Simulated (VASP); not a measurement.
**CSO: equation of state with PBEsol**

Crystal: CSO.

```
S O C
1.0
     2.60072   -3.62786    0.00000
     2.60072    3.62786    0.00000
    -0.93099    0.00000    4.14162
S O C
1 1 1
Direct
  0.31168 0.31168 0.99850
  0.78374 0.78374 0.43643
  0.58039 0.58039 0.24835
```

The cell comes from a database or a generator and needn't be the stable form of this composition.

```
Program                : VASP 6.6.1
Task                   : equation of state
Functional             : PBEsol
Potentials or basis    : VASP PAW PBE potentials, release 64 (S, O, C)
Cutoff                 : 520 eV
k mesh                 : 7 × 7 × 7
Occupations            : fermi-dirac, width 0.05 eV
Spin                   : no spin polarisation
Ladder                 : free
Further INCAR settings : ALGO = Normal; EDIFF = 1e-07; NBANDS = 15
```

```
Equilibrium volume                        : 25.91 Å³/atom
Bulk modulus at fixed shape and positions : 63 GPa
Pressure derivative of the bulk modulus   : 3.8
```

Energy against volume, from the lowest point:
```tsv
volume (Å³/atom)	energy (meV/atom)
24.488	16.48
25.009	6.30
25.530	0.95
26.051	0.00
26.572	3.03
27.093	9.68
27.614	19.61
```

All runs of the series together: 6.5 min on 1 thread of AMD EPYC 9R45 96-Core Processor (Zen 5), on a shared host.

Caveat: the standard files for N, O and F lose accuracy on very short bonds; the cell was scaled at fixed shape and fractional positions, which overstates the stiffness of a crystal with free parameters, most of all of layers and chains; the PAW data sets were made with another functional, which shifts forces and pressure a little.
